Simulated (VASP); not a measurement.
# Ca3AsP (Pm-3m) in VASP: a series of runs

Ca3AsP is run at these levels: PBE; tasks: single point.

All numbers are computed with VASP 6.6.1; they aren't measurements. Logs are shortened: lines on timing, memory, paths and dates and some standing lists are left out, and cuts for length are marked.

### 1 The cell of the first run

It takes space group Pm-3m (No. 221, cubic). The conventional cell has a = 5.334 Å, b = 5.334 Å, c = 5.334 Å, α = 90.00°, β = 90.00°, γ = 90.00°. Ca (site symmetry 4/mmm) has 2 P at 2.67 Å within 3.5 Å. P (site symmetry m-3m) has 6 Ca at 2.67 Å within 3.5 Å. As (site symmetry m-3m) has 12 Ca at 3.77 Å and 8 P at 4.62 Å within 5.0 Å.

### 2 Single point, PBE

Input file INCAR:

```
PREC = Accurate
ENCUT = 500
EDIFF = 1E-6
ISMEAR = 0
SIGMA = 0.1
LREAL = F
LASPH = T
NELM = 120
ALGO = Normal
ISIF = 2
LWAVE = F
LCHARG = T
GGA = PE
LELF = T
LVHAR = T
NBANDS = 28
NELECT = 39.75
GGA_COMPAT = F
```

Input file KPOINTS:

```
regular mesh
0
Gamma
  1 1 1
```

Input file POSCAR:

```
Ca3AsP
1.0
    5.3338990000      0.0000000000      0.0000000000
    0.0000000000      5.3338990000      0.0000000000
    0.0000000000      0.0000000000      5.3338990000
Ca P As
3 1 1
Direct
    0.3940000000      0.8880000000      1.3270000000
    0.8940000000      0.3880000000      1.3270000000
    0.8940000000      0.8880000000      0.8270000000
    0.8940000000      0.8880000000      1.3270000000
    0.3940000000      0.3880000000      0.8270000000
```

Potentials or basis: VASP PAW PBE potentials, release 64 (Ca_sv, P, As).

Command:

```console
$ cat potpaw_PBE.64/Ca_sv/POTCAR potpaw_PBE.64/P/POTCAR potpaw_PBE.64/As/POTCAR > POTCAR
$ mpirun -np 1 vasp_gam > vasp.out
```

OUTCAR:

```text
PREC = Accurate
   ENCUT = 500
   EDIFF = 1E-6
   ISMEAR = 0
   LREAL = F
   LASPH = T
   NELM = 120
   ISIF = 2
   GGA = PE
   NELECT = 39.75

 ion  position               nearest neighbor table
   1  0.394  0.888  0.327-   4 2.67   4 2.67
   2  0.894  0.388  0.327-   4 2.67   4 2.67
   3  0.894  0.888  0.827-   4 2.67   4 2.67
   4  0.894  0.888  0.327-   1 2.67   2 2.67   3 2.67   3 2.67   2 2.67   1 2.67
   5  0.394  0.388  0.827-

  LATTYP: Found a simple cubic cell.
 ALAT       =     5.3338990000

  Lattice vectors:

 A1 = (   5.3338990000,   0.0000000000,   0.0000000000)
 A2 = (   0.0000000000,   5.3338990000,   0.0000000000)
 A3 = (   0.0000000000,   0.0000000000,   5.3338990000)

Analysis of symmetry for initial positions (statically):
=====================================================================
 Subroutine PRICEL returns:
 Original cell was already a primitive cell.

 Routine SETGRP: Setting up the symmetry group for a
 simple cubic supercell.

 Subroutine GETGRP returns: Found 48 space group operations
 (whereof  1 operations were pure point group operations)
 out of a pool of 48 trial point group operations.

The static configuration has the point symmetry C_1 .
 The point group associated with its full space group is O_h .

Analysis of symmetry for dynamics (positions and initial velocities):
=====================================================================
 Subroutine PRICEL returns:
 Original cell was already a primitive cell.

 Routine SETGRP: Setting up the symmetry group for a
 simple cubic supercell.

 Subroutine GETGRP returns: Found 48 space group operations
 (whereof  1 operations were pure point group operations)
 out of a pool of 48 trial point group operations.

The dynamic configuration has the point symmetry C_1 .
 The point group associated with its full space group is O_h .

 Subroutine INISYM returns: Found 48 space group operations
 (whereof  1 operations are pure point group operations),
 and found     1 'primitive' translations

----------------------------------------------------------------------------------------

                                     Primitive cell

  volume of cell :     151.7520

  direct lattice vectors                    reciprocal lattice vectors
     5.333899000  0.000000000  0.000000000     0.187480115  0.000000000  0.000000000
     0.000000000  5.333899000  0.000000000     0.000000000  0.187480115  0.000000000
     0.000000000  0.000000000  5.333899000     0.000000000  0.000000000  0.187480115

  length of vectors
     5.333899000  5.333899000  5.333899000     0.187480115  0.187480115  0.187480115

  position of ions in fractional coordinates (direct lattice)
     0.394000000  0.888000000  0.327000000
     0.894000000  0.388000000  0.327000000
     0.894000000  0.888000000  0.827000000
     0.894000000  0.888000000  0.327000000
     0.394000000  0.388000000  0.827000000

  ion indices of the primitive-cell ions
   primitive index   ion index
                 1           1
                 2           2
                 3           3
                 4           4
                 5           5

----------------------------------------------------------------------------------------

 KPOINTS: regular mesh

Automatic generation of k-mesh.
 Grid dimensions read from file:
 generate k-points for:    1    1    1

 Generating k-lattice:

  Cartesian coordinates                     Fractional coordinates (reciprocal lattice)
     0.187480115  0.000000000  0.000000000     1.000000000  0.000000000  0.000000000
     0.000000000  0.187480115  0.000000000     0.000000000  1.000000000  0.000000000
     0.000000000  0.000000000  0.187480115     0.000000000  0.000000000  1.000000000

  Length of vectors
     0.187480115  0.187480115  0.187480115

  Shift w.r.t. Gamma in fractional coordinates (k-lattice)
     0.000000000  0.000000000  0.000000000

 Subroutine IBZKPT returns following result:
 ===========================================

 Found      1 irreducible k-points:

 Following reciprocal coordinates:
            Coordinates               Weight
  0.000000  0.000000  0.000000      1.000000
   k-points           NKPTS =      1   k-points in BZ     NKDIM =      1   number of bands    NBANDS=     28
   number of dos      NEDOS =    301   number of ions     NIONS =      5
   total plane-waves  NPLWV =  64000
   dimension x,y,z NGX =    40 NGY =   40 NGZ =   40
   dimension x,y,z NGXF=    80 NGYF=   80 NGZF=   80
   ions per type =               3   1   1
   NGX,Y,Z   is equivalent  to a cutoff of  12.47, 12.47, 12.47 a.u.
   NGXF,Y,Z  is equivalent  to a cutoff of  24.93, 24.93, 24.93 a.u.
 SYSTEM =  unknown system
   PREC   = accura    normal or accurate (medium, high low for compatibility)
   ISTART =      0    job   : 0-new  1-cont  2-samecut
   ICHARG =      2    charge: 1-file 2-atom 10-const
   ISPIN  =      1    spin polarized calculation?
   LNONCOLLINEAR =      F non collinear calculations
   LSORBIT =      F    spin-orbit coupling
   LASPH  =      T    aspherical Exc in radial PAW
   ENCUT  =  500.0 eV  36.75 Ry    6.06 a.u.   9.72  9.72  9.72*2*pi/ulx,y,z
   NELM   =    120;   NELMIN=  2; NELMDL= -5     # of ELM steps
   EDIFF  = 0.1E-05   stopping-criterion for ELM
   LREAL  =      F    real-space projection
   EDIFFG = 0.1E-04   stopping-criterion for IOM
   NSW    =      0    number of steps for IOM
   IBRION =     -1    ionic relax: 0-MD 1-quasi-New 2-CG
   NFREE  =      0    steps in history (QN), initial steepest desc. (CG)
   ISIF   =      2    stress and relaxation
   ISYM   =      2    0-nonsym 1-usesym 2-fastsym
   POTIM  = 0.5000    time-step for ionic-motion
   TEBEG  =    0.0;   TEEND  =   0.0 temperature during run
   PSTRESS=    0.0 pullay stress
   NELECT =      39.7500    total number of electrons
   NUPDOWN=      -1.0000    fix difference up-down
   EMIN   =  10.00;   EMAX   =-10.00  energy-range for DOS
   EFERMI =   0.00;   METHOD = LEGACY
   ISMEAR =     0;   SIGMA  =   0.10  broadening in eV -4-tet -1-fermi 0-gaus
   EFERMI_NEDOS =   21; number of points for ismear=-14 and -15
   IALGO  =     38    algorithm
   IMIX   =      4    mixing-type and parameters
     AMIX     =   0.40;   BMIX     =  1.00
     AMIX_MAG =   1.60;   BMIX_MAG =  1.00
  volume/ion in A,a.u.               =      30.35       204.81
  Fermi-wavevector in a.u.,A,eV,Ry     =   1.047472  1.979435 14.928279  1.097198
  Thomas-Fermi vector in A             =   2.182354
   LORBIT       =      0    0 simple, 1 ext, 2 COOP (PROOUT), +10 PAW based schemes
   GGA     = PE    functional components
   LHFCALC =     F    Hartree Fock is set to
   AEXX    =    0.0000 exact exchange contribution
   IVDW    =     0    specifies the selected vdW correction
   LEPSILON=     F    determine dielectric tensor
   LRPA    =     F    only Hartree local field effects (RPA)
 non-spin polarized calculation
 Gauss-broadening in eV      SIGMA  =   0.10
  energy-cutoff  :      500.00
  volume of cell :      151.75
 maximum number of plane-waves:      1944
 NGX is ok and might be reduce to    40
   NGX = 19   NGY = 19   NGZ = 19

 number of electron      39.7500000 magnetization

 Free energy of the ion-electron system (eV)
  ---------------------------------------------------
  ext. energy  EPLUGINS =         0.00000000
  ---------------------------------------------------
  free energy    TOTEN  =       -10.62011802 eV

  energy without entropy =      -10.45261202  energy(sigma->0) =      -10.53636502

 E-fermi :   2.9542     XC(G=0):  -8.4382

 val. band max:        2.9301880148   @ k =   0.0000   0.0000   0.0000
 cond. band min:       3.4281467873   @ k =   0.0000   0.0000   0.0000
 fundamental gap:      0.4979587726
 Fermi energy:         2.9541508625

 k-point     1 :       0.0000    0.0000    0.0000
  band No.  band energies     occupation
      1     -38.8859      2.00000
      2     -38.8617      2.00000
      3     -38.8617      2.00000
      4     -19.9627      2.00000
      5     -19.9627      2.00000
      6     -19.9627      2.00000
      7     -19.8991      2.00000
      8     -19.8991      2.00000
      9     -19.8991      2.00000
     10     -19.7865      2.00000
     11     -19.7865      2.00000
     12     -19.7865      2.00000
     13      -7.1420      2.00000
     14      -5.9391      2.00000
     15       1.0395      2.00000
     16       1.0395      2.00000
     17       1.0395      2.00000
     18       2.8130      1.95408
     19       2.9302      1.26531
     20       2.9302      1.26530
     21       2.9302      1.26530
     22       3.4281      0.00000
     23       3.4281      0.00000
     24       3.6016      0.00000
     25       3.6016      0.00000
     26       3.6016      0.00000
     27       6.0122      0.00000
     28       6.0123      0.00000

------------------------ aborting loop because EDIFF is reached ----------------------------------------

  FORCE on cell =-STRESS in cart. coord.  units (eV):
  Direction    XX          YY          ZZ          XY          YZ          ZX
  --------------------------------------------------------------------------------------
  -------------------------------------------------------------------------------------
  Total       15.6440641     15.6440641     15.6440641      0.0000000     -0.0000000      0.0000000
  in kB      165.1679606    165.1679606    165.1679606      0.0000000     -0.0000000      0.0000000
  external PRESSURE =     165.1679606 kB  Pullay stress =       0.0000000 kB

 VOLUME and BASIS-vectors are now :
 -----------------------------------------------------------------------------
  energy-cutoff  :      500.00
  volume of cell :      151.75
      direct lattice vectors                 reciprocal lattice vectors
     5.333899000  0.000000000  0.000000000     0.187480115  0.000000000  0.000000000
     0.000000000  5.333899000  0.000000000     0.000000000  0.187480115  0.000000000
     0.000000000  0.000000000  5.333899000     0.000000000  0.000000000  0.187480115

 POSITION                                       TOTAL-FORCE (eV/Angst)
 -----------------------------------------------------------------------------------
      2.10156      4.73650      1.74418         0.000000      0.000000      0.000000
      4.76851      2.06955      1.74418         0.000000      0.000000      0.000000
      4.76851      4.73650      4.41113         0.000000      0.000000      0.000000
      4.76851      4.73650      1.74418         0.000000      0.000000      0.000000
      2.10156      2.06955      4.41113         0.000000      0.000000      0.000000
 -----------------------------------------------------------------------------------
    total drift:                                0.000002     -0.000004     -0.000018

  FREE ENERGIE OF THE ION-ELECTRON SYSTEM (eV)
  ---------------------------------------------------
  free  energy   TOTEN  =       -10.6201180175 eV

  energy  without entropy=      -10.4526120203  energy(sigma->0) =      -10.53636502
```

Run time: 14 s. Hardware: 1 thread of Intel Xeon Platinum 8375C at 2.90GHz (Ice Lake), shared host; peak memory 0.23 GiB.

Results:

* Free energy: -10.6201 eV

Caveat: the k points lie up to 1.18 Å⁻¹ apart, too coarse for converged energies, forces and pressures; the cell carries a net charge on a neutralising background, which shifts energy and pressure; the cell is charged against a uniform background, so pressure and absolute levels hang on convention.

[end of part 1 of 3]
